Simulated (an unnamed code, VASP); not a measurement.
# H4C (I-43m) in two plane-wave programs

Wanted: the spread between two codes on one cell, functional and k mesh. The cell is taken from a series of runs on this material, whose earlier steps may have relaxed, scaled, displaced or heated it; both programs get it as it stands.

Main program and level: unnamed code; plane waves, with VASP 6.6.1 beside it; HSE06.

### Step 1. The starting structure

The structure is cubic, space group I-43m (No. 217). The conventional cell has a = 4.945 Å, b = 4.945 Å, c = 4.945 Å, α = 90.00°, β = 90.00°, γ = 90.00°. H has 1 C at 1.10 Å nearest. C has 4 H at 1.10 Å nearest. Farther neighbours are not listed.

### Step 2. The unnamed code: single point, HSE06

The unnamed code runs on its PAW soft_1 files.

A single point takes one fixed geometry, so differences don't come from the geometry; what else differs is listed under the comparison.

File input.yaml:

```yaml
crystal:
  lattice:
    - [-2.4726743765, 2.4726743765, 2.4726743765]
    - [2.4726743765, -2.4726743765, 2.4726743765]
    - [2.4726743765, 2.4726743765, -2.4726743765]
  atoms:
    - { symbol: H, position: [1.0, 1.0, 0.7435348226] }
    - { symbol: H, position: [0.7435348226, 0.0, 1.0] }
    - { symbol: H, position: [0.0, 0.7435348226, 1.0] }
    - { symbol: H, position: [0.2564651774, 0.2564651774, 0.2564651774] }
    - { symbol: C, position: [0.0, 0.0, 0.0] }
basis:
  ecutwfc: 420
  xc_grid: 2
hamiltonian:
  xc: hse06
  pseudopotentials: { kind: paw, paw: { folder: soft_1 } }
kpoints:
  mp_grid: { grid: [5, 5, 5] }
scf:
  occupations: { method: fermi_dirac, width: 0.01 }
  max_iter: 150
output:
  forces: true
  stress: true
checkpoint:
  write: "../hse06.run"
  compress: false
  write_wavefunctions: false
  write_every: 100000
```

Launch:

```bash
$ dft run input.yaml --threads 4 --pin off --max-ram 15073MiB --backend cpu --events-out ev --progress --plain --runs-dir out
```

Numbers of over 12 decimals in the logs are rounded to 6 here.

Log:

```text
Warning: output.stress: scf.convergence.dr2_threshold = 1e-7 eV (the SCF's general default) is looser than the 5e-10 eV advised for a printed stress (1e-10 eV for each atom of the cell: 5). What an SCF threshold leaves in a stress goes as its square root, and in the free energy as the threshold itself, and one threshold admits the most on a small cell: [figures from the program's tests cut] Set scf.convergence.dr2_threshold to 5e-10 eV or tighter. The threshold is an SCF's pass mark: one that does not reach it within its budget of iterations ends unconverged, or closes short of it on a stop that the run arms, and scf.convergence.dr2_threshold's page says what that costs each kind of run
Warning: output.stress: scf.exx.energy_threshold = 1e-6 eV is looser than the 5e-8 eV advised for a stress under a hybrid functional (1e-8 eV for each atom of the cell: 5). Every SCF of the exchange loop can meet its threshold on dr2 while the loop round them stops early: no threshold on dr2 bounds what that leaves in the stress. Set scf.exx.energy_threshold to 5e-8 eV or tighter. The threshold is the loop's pass mark: a loop that does not reach it within its budget of cycles ends unconverged, and scf.exx.energy_threshold's page has the law
Engine: dft, x86_64-unknown-linux-gnu
Pseudopotentials: kind: paw
Pseudopotential: H, paw, valence charge 1, recommended cutoff 420 eV (normal), soft_1/H.paw
Pseudopotential: C, paw, valence charge 4, recommended cutoff 420 eV (normal), soft_1/C.paw
Functional definition: HSE06
  parameter a = 0.25
  parameter omega = 0.11/bohr
  exchange = pbe_x - a*pbe_x_sr(omega) + a*exact_x_sr(omega)
  correlation = pbe_c
Crystal: 5 atoms, lattice volume = 60.473 Å³
Basis set: ecut = 420 eV, 1205 PW (Γ), exchange–correlation on 60×60×60 points (8 copies of the dense FFT grid, shifted against one another)
Bands: 9, of which v1, the nominal top of the filled ones, is band 4 counted from 1 (3 counted from 0)
Symmetry: 24 space group operations
Space group: I-43m (ITA 217), of the structure as read, at distance tolerance 3.9e-5 Å
k-points: 10 of 125 (time reversal used)
Non-local potential: H, projectors of the file, l = 0: 2, l = 1: 1
Non-local potential: C, projectors of the file, l = 0: 2, l = 1: 2, l = 2: 1
PAW form: soft (Blöchl's): semilocal exchange-correlation on the pseudo side does not see the compensation charge
PAW frozen core: C, regenerated for the run's functional, and the local potential with it (the file was generated under x = pbe(κ = 0.804, μ = 0.219515), c = pbe(β = 0.066725))
PAW one-centre angular grid: H, 110 points (default); XC on 64 Gauss nodes
PAW one-centre angular grid: C, 110 points (default); XC on 64 Gauss nodes
Initial density: superposition of atomic densities (chi_scale 0.1, normalization cell, long waves kept (reshape's long-wave potential 0.02 eV rms))
Initial wavefunctions: pseudopotential atomic-orbital guess
Functional: x = pbe(κ = 0.804, μ = 0.219515), c = pbe(β = 0.066725), warm-up for x = pbe(κ = 0.804, μ = 0.219515) + 0.25 (exact − pbe) at short range (hse, ω = 0.207870 Å⁻¹), c = pbe(β = 0.066725); HSE06 as pw.x's `hse` composes it (authors' and Libxc's form: `xc: wpbeh`)
SCF iter   1: F=—  HF=-318.676331 eV  |F-HF|=—  |Δ(HF+E_count)|=         —  Δρ=1.04e-1  dr2=8.41e0  ethr=1.00e-1  ⟨swp⟩=6.0  Hψ=347  notcnv=0
preconditioner: auto → none  [insulator: Δε(μ)=10.340 eV  Ē_g=16.957 eV  σ=0.010 eV  W_gap=1.00  n_scr=12 (ndim 8)  ℏωp=13.5 eV  f_vac=0.000  D(μ)=0.00/eV (n_scr^D=0)]
SCF iter   2: F=—  HF=-316.005572 eV  |F-HF|=—  |Δ(HF+E_count)|=    2.67e0  Δρ=4.96e-2  dr2=8.12e-1  ethr=1.00e-1  ⟨swp⟩=3.2  Hψ=246  notcnv=0  defer=1
SCF iter   3: F=—  HF=-315.780367 eV  |F-HF|=—  |Δ(HF+E_count)|=   2.25e-1  Δρ=1.93e-2  dr2=1.23e-1  ethr=1.02e-2  ⟨swp⟩=2.9  Hψ=197  notcnv=0  defer=3
iter 4 solved again at ethr=1.60e-5 eV; its pass at ethr=1.54e-3 eV (dr2=1.28e-3 eV) is discarded
SCF iter   4: F=-315.742171 eV  HF=-315.742884 eV  |F-HF|=7.13e-4  |Δ(HF+E_count)|=   3.75e-2  Δρ=1.78e-3  dr2=1.44e-3  ethr=1.60e-5  ⟨swp⟩=4.7  Hψ=495  notcnv=0  defer=10
SCF 1 stopped early in 4 iterations: F = -315.742171 eV  dr2 = 1.44e-3
  greatest PAW one-centre occupation: 0.657 electrons in one spin orbital (limit 2), on the C atom at site 4 (counted from 0), in its partial waves of l = 0
Initial density: handed on by an earlier stage of this run
Initial wavefunctions: those handed on with the density
Functional: x = pbe(κ = 0.804, μ = 0.219515) + 0.25 (exact − pbe) at short range (hse, ω = 0.207870 Å⁻¹), c = pbe(β = 0.066725); HSE06 as pw.x's `hse` composes it (authors' and Libxc's form: `xc: wpbeh`)
Exchange kernel: α = 0.2500, screened, ω = 0.2079 Å⁻¹, Wigner–Seitz truncation, v(0) = 1045.9223 eV·Å³, q-mesh 5×5×5, nearest image of the exchange supercell L = 21.41 Å, pair-density grid 18×18×18, without the augmentation charges, whose exchange is taken in its separable form by FFT convolution over the k-point mesh (sized by the pseudopotential files, 24×24×24 at the most), smooth part of the exact exchange by density-matrix convolution
Frozen-core exchange: fock
SCF iter   1: F=—  HF=-315.931752 eV  |F-HF|=—  |Δ(HF+E_count)|=         —  Δρ=4.28e-3  dr2=5.41e-3  ethr=1.80e-4  ⟨swp⟩=5.7  Hψ=353  notcnv=0
preconditioner: auto → none  [insulator: Δε(μ)=9.146 eV  Ē_g=16.441 eV  σ=0.010 eV  W_gap=1.00  n_scr=12 (ndim 8)  ℏωp=13.5 eV  f_vac=0.221  D(μ)=0.00/eV (n_scr^D=0)]
SCF iter   2: F=—  HF=-315.929888 eV  |F-HF|=—  |Δ(HF+E_count)|=   1.86e-3  Δρ=1.68e-3  dr2=6.07e-4  ethr=6.15e-5  ⟨swp⟩=2.2  Hψ=182  notcnv=0  defer=1
SCF iter   3: F=—  HF=-315.930781 eV  |F-HF|=—  |Δ(HF+E_count)|=   8.93e-4  Δρ=4.70e-4  dr2=7.20e-5  ethr=6.91e-6  ⟨swp⟩=3.8  Hψ=258  notcnv=0  defer=4
SCF iter   4: F=—  HF=-315.930751 eV  |F-HF|=—  |Δ(HF+E_count)|=   3.05e-5  Δρ=4.21e-5  dr2=1.78e-6  ethr=8.76e-7  ⟨swp⟩=2.2  Hψ=141  notcnv=0  defer=2
SCF iter   5: F=-315.930760 eV  HF=-315.930760 eV  |F-HF|=1.08e-7  |Δ(HF+E_count)|=   8.78e-6  Δρ=2.62e-5  dr2=2.70e-7  ethr=8.80e-9  ⟨swp⟩=3.7  Hψ=193  notcnv=0  defer=3
SCF 2 stopped early in 5 iterations: F = -315.930760 eV  dr2 = 2.70e-7
  Residual-converged pass: ⟨swp⟩=3.0  Hψ=155  notcnv=0  max |occ|·‖R‖ = 6.5e-6 eV (tolerance 6.7e-6 eV)  dr2=2.67e-7  dr2_onsite=1.19e-8  max |Δocc| = 0.0e0
  greatest PAW one-centre occupation: 0.658 electrons in one spin orbital (limit 2), on the C atom at site 4 (counted from 0), in its partial waves of l = 0
hybrid outer 1: dexx = +1.201e-3 eV, tail = 4.11e-6 eV
Exchange kernel: α = 0.2500, screened, ω = 0.2079 Å⁻¹, Wigner–Seitz truncation, v(0) = 1045.9223 eV·Å³, q-mesh 5×5×5, nearest image of the exchange supercell L = 21.41 Å, pair-density grid 18×18×18, without the augmentation charges, whose exchange is taken in its separable form by FFT convolution over the k-point mesh (sized by the pseudopotential files, 24×24×24 at the most), smooth part of the exact exchange by density-matrix convolution
Frozen-core exchange: fock
SCF iter   1: F=—  HF=-315.930809 eV  |F-HF|=—  |Δ(HF+E_count)|=         —  Δρ=2.73e-5  dr2=3.33e-7  ethr=2.57e-7  ⟨swp⟩=5.9  Hψ=255  notcnv=0
preconditioner: auto → none  [insulator: Δε(μ)=9.118 eV  Ē_g=16.410 eV  σ=0.010 eV  W_gap=1.00  n_scr=12 (ndim 8)  ℏωp=13.5 eV  f_vac=0.241  D(μ)=0.00/eV (n_scr^D=0)]
SCF iter   2: F=—  HF=-315.930809 eV  |F-HF|=—  |Δ(HF+E_count)|=   6.07e-8  Δρ=6.40e-6  dr2=1.16e-8  ethr=3.72e-9  ⟨swp⟩=3.0  Hψ=163  notcnv=0
SCF iter   3: F=—  HF=-315.930809 eV  |F-HF|=—  |Δ(HF+E_count)|=   2.65e-8  Δρ=5.22e-6  dr2=9.16e-9  ethr=1.23e-10  ⟨swp⟩=3.5  Hψ=196  notcnv=0  defer=4
SCF iter   4: F=-315.930809 eV  HF=-315.930809 eV  |F-HF|=9.49e-12  |Δ(HF+E_count)|=   3.34e-9  Δρ=4.56e-7  dr2=1.09e-10  ethr=1.12e-10  ⟨swp⟩=3.2  Hψ=155  notcnv=0  defer=3
SCF 3 converged in 4 iterations: F = -315.930809 eV  dr2 = 1.09e-10
  Residual-converged pass: ⟨swp⟩=3.0  Hψ=169  notcnv=0  max |occ|·‖R‖ = 6.6e-7 eV (tolerance 7.0e-7 eV)  dr2=1.09e-10  dr2_onsite=1.08e-12  max |Δocc| = 0.0e0
hybrid outer 2: dexx = +3.663e-8 eV, tail = 1.18e-9 eV, Δε = 4.45e-4 eV (about 8.38e-6 eV left of the loop's levels), ΔF = 2.50e-4 eV/Å (tail 6.22e-5)
hybrid SCF converged: 2 outer / 9 inner (+4 warm-up), last move |dexx| = 3.66e-8 eV, tail = 1.18e-9 eV
Stability not checked: this state was not tested for a lower state beside it, because the functional holds exact exchange (a hybrid, or Hartree-Fock), whose exchange loop this test does not read (fock_operator; see scf.lower_state_search)
Free energy (F): -315.930809 eV
Frozen-core exchange: fock
Harris-Foulkes:  -315.930809 eV  (|F-HF|=9.49e-12)
Internal energy: -315.930809 eV  (E = F + TS)
E sigma→0 (E₀):  -315.930809 eV
Fermi energy:    -3.001860 eV
--- Per-component energies (eV) ---
  E_band       = -80.344899
  E_kinetic    = 143.227997
  E_local      = -351.103321  (includes V_loc(G=0)·N_el)
  E_nonlocal   = 25.275578
  E_hartree    = 114.235729
  E_xc         = -67.170272
  E_vxc        = -83.450451  (∫ρ·V_xc dr)
  E_exx        = -16.608410  (= α·E_x^exact, valence–valence)
  E_paw        = -102.051662  (= ΣΔE_a)
  E_vpaw       = -9.544901  (= ΣTr[D̂ρ^β])
  E_aug_tail   = -0.004334  (compensation charges beyond the density's cutoff)
  E_ewald      = -61.714895
  E_core_change = -0.017218  (= ΣΔE_core)
  E_smearing   = -0.000000  (= −TS)
  E_closure    = -0.000000  (closes the sum)
  Σ components = -315.930809   (vs F -315.930809, Δ=0.00e0)
--- Forces (eV/Å), atoms counted from 1 ---
  atom   1  H      0.18753392     0.18753392    -0.18753392
  atom   2  H     -0.18753392     0.18753392     0.18753392
  atom   3  H      0.18753392    -0.18753392     0.18753392
  atom   4  H     -0.18753392    -0.18753392    -0.18753392
  atom   5  C      0.00000000     0.00000000    -0.00000000
  max |Σ_I F_I| component: 3.01e-17 eV/Å
--- Stress (GPa, compression-positive) ---
       -1.188519      -0.000000       0.000000
       -0.000000      -1.188519       0.000000
       -0.000000       0.000000      -1.188519
  P = ⅓ Tr σ = -1.1885 GPa (-11.885 kbar)
--- Band table (eV; the first three rows and the last of 10) ---
  k-point 0: bands = ["-16.5840", "-7.5739", "-7.5739", "-7.5739", "1.5444", "6.5843"]
  k-point 1: bands = ["-16.5054", "-7.8753", "-7.6739", "-7.5790", "2.1911", "6.0029"]
  k-point 2: bands = ["-16.3718", "-8.3323", "-7.8285", "-7.5879", "3.3590", "5.2283"]
  k-point 9: bands = ["-16.2183", "-8.1697", "-8.1186", "-8.1186", "4.6305", "4.9301"]
  guard bands above this table: 3 of the run's 9 bands. The solve was not asked for them (output.publish_guard_bands: true or output.eigenvalues: true publishes all)
```

Run time: 3.7 s. Hardware: 4 threads of Intel Xeon Platinum 8488C (Sapphire Rapids), shared host; peak memory 0.8 GiB.

The run ends at a pressure of -1.19 GPa, with forces up to 0.32 eV/Å.

### Step 3. VASP: single point, HSE06

The same cell, functional, mesh and smearing now go to VASP, with its own data sets.

Lines of VASP's logs that name or quote its potential files are left out.

The run reads the wave functions of an earlier VASP run, which isn't shown here.

File INCAR:

```
SYSTEM = H4C
PREC = Accurate
ENCUT = 520
EDIFF = 1E-06
NELM = 100
ISMEAR = -1
SIGMA = 0.01
LREAL = .FALSE.
ALGO = Normal
LHFCALC = .TRUE.
AEXX = 0.25
GGA = PE
HFSCREEN = 0.208
LASPH = .TRUE.
NBANDS = 10
PRECFOCK = Fast
LORBIT = 11
LWAVE = .FALSE.
LCHARG = .FALSE.
KPAR = 4
ISIF = 2
```

File POSCAR:

```
H4C
1.0
   -2.4726743765      2.4726743765      2.4726743765
    2.4726743765     -2.4726743765      2.4726743765
    2.4726743765      2.4726743765     -2.4726743765
H C
4 1
Direct
    0.0000000000      0.0000000000      0.7435348226
    0.7435348226      0.0000000000      0.0000000000
    0.0000000000      0.7435348226      0.0000000000
    0.2564651774      0.2564651774      0.2564651774
    0.0000000000      0.0000000000      0.0000000000
```

File KPOINTS:

```
Automatic mesh
0
Gamma
5 5 5
0 0 0
```

Potentials, in the order of the species: H and C (PBE family, release 64).

Launch:

```bash
$ mpirun -np 4 vasp_std
```

Log:

```text
[banner, memory and clock lines left out]
running    4 mpi-ranks, on    1 nodes
 distrk:  each k-point on    1 cores,    4 groups
 distr:  one band on    1 cores,    1 groups

 POSCAR found type information on POSCAR H C
 POSCAR found :  2 types and       5 ions
 LDA part: xc-table for (Slater+PW92), standard interpolation
 found WAVECAR, reading the header
 POSCAR, INCAR and KPOINTS ok, starting setup
 FFT: planning ... GRIDC
 FFT: planning ... GRID_SOFT
 FFT: planning ... GRID
 reading WAVECAR
 the WAVECAR file was read successfully
 initial charge from wavefunction
 entering main loop
       N       E                     dE             d eps       ncg     rms          rms(c)
DAV:   1    -0.276066356910E+02   -0.27607E+02   -0.16672E-01   224   0.333E+00    0.489E-01
DAV:   2    -0.276071541471E+02   -0.51846E-03   -0.15803E-03   256   0.298E-01    0.337E-01
DAV:   3    -0.276068910078E+02    0.26314E-03   -0.30903E-04   252   0.120E-01    0.184E-01
DAV:   4    -0.276068148116E+02    0.76196E-04   -0.52895E-05   266   0.567E-02    0.101E-01
DAV:   5    -0.276067865998E+02    0.28212E-04   -0.14485E-05   238   0.261E-02    0.576E-02
DAV:   6    -0.276067776292E+02    0.89707E-05   -0.65074E-06   228   0.170E-02    0.328E-02
DAV:   7    -0.276067749502E+02    0.26790E-05   -0.19368E-06   210   0.103E-02    0.185E-02
DAV:   8    -0.276067741821E+02    0.76811E-06   -0.50707E-07   112   0.611E-03
   1 F= -.27606774E+02 E0= -.27606774E+02  d E =-.915899E-14
```

OUTCAR, selected parts (step 3):

```text
ion  position               nearest neighbor table
   1  0.000  0.000  0.744-   5 1.10
   2  0.744  0.000  0.000-   5 1.10
   3  0.000  0.744  0.000-   5 1.10
   4  0.256  0.256  0.256-   5 1.10
   5  0.000  0.000  0.000-   1 1.10   2 1.10   3 1.10   4 1.10

  LATTYP: Found a body centered cubic cell.
 ALAT       =     4.9453487530

 Subroutine GETGRP returns: Found 24 space group operations
 (whereof 24 operations were pure point group operations)

The static configuration has the point symmetry T_d .

 Found     10 irreducible k-points:

   k-points           NKPTS =     10   k-points in BZ     NKDIM =    125   number of bands    NBANDS=     10

   dimension x,y,z NGX =    32 NGY =   32 NGZ =   32
   dimension x,y,z NGXF=    64 NGYF=   64 NGZF=   64

   ENCUT  =  520.0 eV  38.22 Ry    6.18 a.u.   7.96  7.96  7.96*2*pi/ulx,y,z

   NELECT =       8.0000    total number of electrons

 k-points in reciprocal lattice and weights: Automatic mesh
   0.00000000  0.00000000  0.00000000       0.008
   0.20000000  0.00000000  0.00000000       0.096
   0.40000000  0.00000000  0.00000000       0.096
   0.20000000  0.20000000  0.00000000       0.192
   0.40000000  0.20000000  0.00000000       0.192
   0.20000000  0.20000000  0.20000000       0.064
  -0.20000000  0.20000000  0.20000000       0.048
  -0.40000000  0.40000000  0.20000000       0.192
  -0.40000000 -0.40000000  0.20000000       0.064
  -0.40000000  0.40000000  0.40000000       0.048

  exchange ACFDT corr.  =         0.00000000  see jH, gK, PRB 81, 115126

 average (electrostatic) potential at core
       1 -35.3116       2 -35.3116       3 -35.3116       4 -35.3116       5 -52.1286

 E-fermi :  -7.7724

 k-point     1 :       0.0000    0.0000    0.0000
  band No.  band energies     occupation
      1     -17.0826      2.00000
      2      -8.0683      2.00000
      3      -8.0683      2.00000
      4      -8.0683      2.00000
      5       1.0462      0.00000
      6       6.0840      0.00000
      7       6.0840      0.00000
      8       6.0840      0.00000
      9       9.9993      0.00000
    ...

 k-point     2 :       0.2000    0.0000    0.0000
  band No.  band energies     occupation
      1     -17.0041      2.00000
      2      -8.3702      2.00000
      3      -8.1685      2.00000
      4      -8.0736      2.00000
      5       1.6930      0.00000
      6       5.5021      0.00000
      7       5.5935      0.00000
      8       6.8637      0.00000
      9       8.6567      0.00000
    ...

 k-point     3 :       0.4000    0.0000    0.0000
  band No.  band energies     occupation
      1     -16.8706      2.00000
      2      -8.8274      2.00000
      3      -8.3233      2.00000
      4      -8.0825      2.00000
      5       2.8602      0.00000
      6       4.7285      0.00000
      7       4.8547      0.00000
      8       8.8075      0.00000
      9       9.1317      0.00000
    ...

  Total       -0.4626585     -0.4626585     -0.4626585      0.0000000      0.0000000     -0.0000000
  in kB      -12.2577382    -12.2577382    -12.2577382      0.0000000      0.0000000     -0.0000000
  external PRESSURE =     -12.2577382 kB  Pullay stress =       0.0000000 kB

  energy-cutoff  :      520.00
  volume of cell :       60.47
      direct lattice vectors                 reciprocal lattice vectors
    -2.472674377  2.472674377  2.472674377     0.000000000  0.202210208  0.202210208
     2.472674377 -2.472674377  2.472674377     0.202210208  0.000000000  0.202210208
     2.472674377  2.472674377 -2.472674377     0.202210208  0.202210208  0.000000000

 POSITION                                       TOTAL-FORCE (eV/Angst)
 -----------------------------------------------------------------------------------
      1.83852      1.83852     -1.83852         0.169736      0.169736     -0.169736
     -1.83852      1.83852      1.83852        -0.169736      0.169736      0.169736
      1.83852     -1.83852      1.83852         0.169736     -0.169736      0.169736
      0.63415      0.63415      0.63415        -0.169736     -0.169736     -0.169736
      0.00000      0.00000      0.00000         0.000000      0.000000      0.000000
 -----------------------------------------------------------------------------------
    total drift:                                0.000000      0.000001     -0.000000

  FREE ENERGIE OF THE ION-ELECTRON SYSTEM (eV)
  ---------------------------------------------------
  free  energy   TOTEN  =       -27.6067741821 eV

  energy  without entropy=      -27.6067741821  energy(sigma->0) =      -27.60677418

 total charge
# of ion       s       p       d       tot
------------------------------------------
    1        0.640   0.044   0.000   0.684
    2        0.640   0.044   0.000   0.684
    3        0.640   0.044   0.000   0.684
    4        0.640   0.044   0.000   0.684
    5        0.845   1.797   0.000   2.641
--------------------------------------------------
tot          3.405   1.974   0.000   5.378

[... 3 further parts left out ...]
```

The run ends at a pressure of -1.23 GPa, with forces up to 0.29 eV/Å.

### Step 4. Side by side

Known differences besides the potentials themselves: exact exchange at q = 0 is treated differently, which shows on coarse meshes; VASP keeps PBE cores, the unnamed code makes them for the functional; the cutoff is 420 eV in the unnamed code and 520 eV in VASP; VASP takes a coarser grid for exact exchange (PRECFOCK = Fast). Total energies have different zeros and are not compared.

Compared:

| quantity | unnamed code | VASP | difference |
| --- | --- | --- | --- |
| pressure (GPa) | -1.19 | -1.23 | +0.04 |
| gap on the k mesh (eV) | 9.118 | 9.114 | +0.004 |

Forces (eV/Å; atoms numbered as in POSCAR):

| atom | unnamed code x, y, z | VASP x, y, z |
| --- | --- | --- |
| H1 | 0.188, 0.188, -0.188 | 0.170, 0.170, -0.170 |
| H2 | -0.188, 0.188, 0.188 | -0.170, 0.170, 0.170 |
| H3 | 0.188, -0.188, 0.188 | 0.170, -0.170, 0.170 |
| H4 | -0.188, -0.188, -0.188 | -0.170, -0.170, -0.170 |
| C5 | 0.000, 0.000, 0.000 | 0.000, 0.000, 0.000 |

The forces differ by 16 meV/Å r.m.s., which is 10.5 % of the r.m.s. force of 0.152 eV/Å (both taken over all components). A gap on the mesh is an upper bound, since the band edges may lie between its points.

### Step 5. Summary of results

| Property | Result |
| --- | --- |
| r.m.s. force difference (single point, HSE06) | 16 meV/Å |

In words: The r.m.s. force difference is 16 meV/Å (single point, HSE06), beyond the 12 meV/Å picked in this series as the mark of a large difference. What causes the difference of the single point, HSE06 pair stays open here. Such differences can come from data sets, numerical settings and the points named under the comparisons, not from the functional's error against experiment.

[Lines on the potential files, build, host, timing and source positions are cut from VASP's logs without a mark.]

[Logs are printed without paths, hosts, clocks, repeated set-up lines and the standing remarks that a program may print on its own settings, such as how far it seeks lower states.]

[Hosts, paths, dates, database ids (printed as entryN), source tags and the programs' standing remarks are cut or masked in the printed files.]

[VASP runs that did not converge can be left out without a line of their own.]
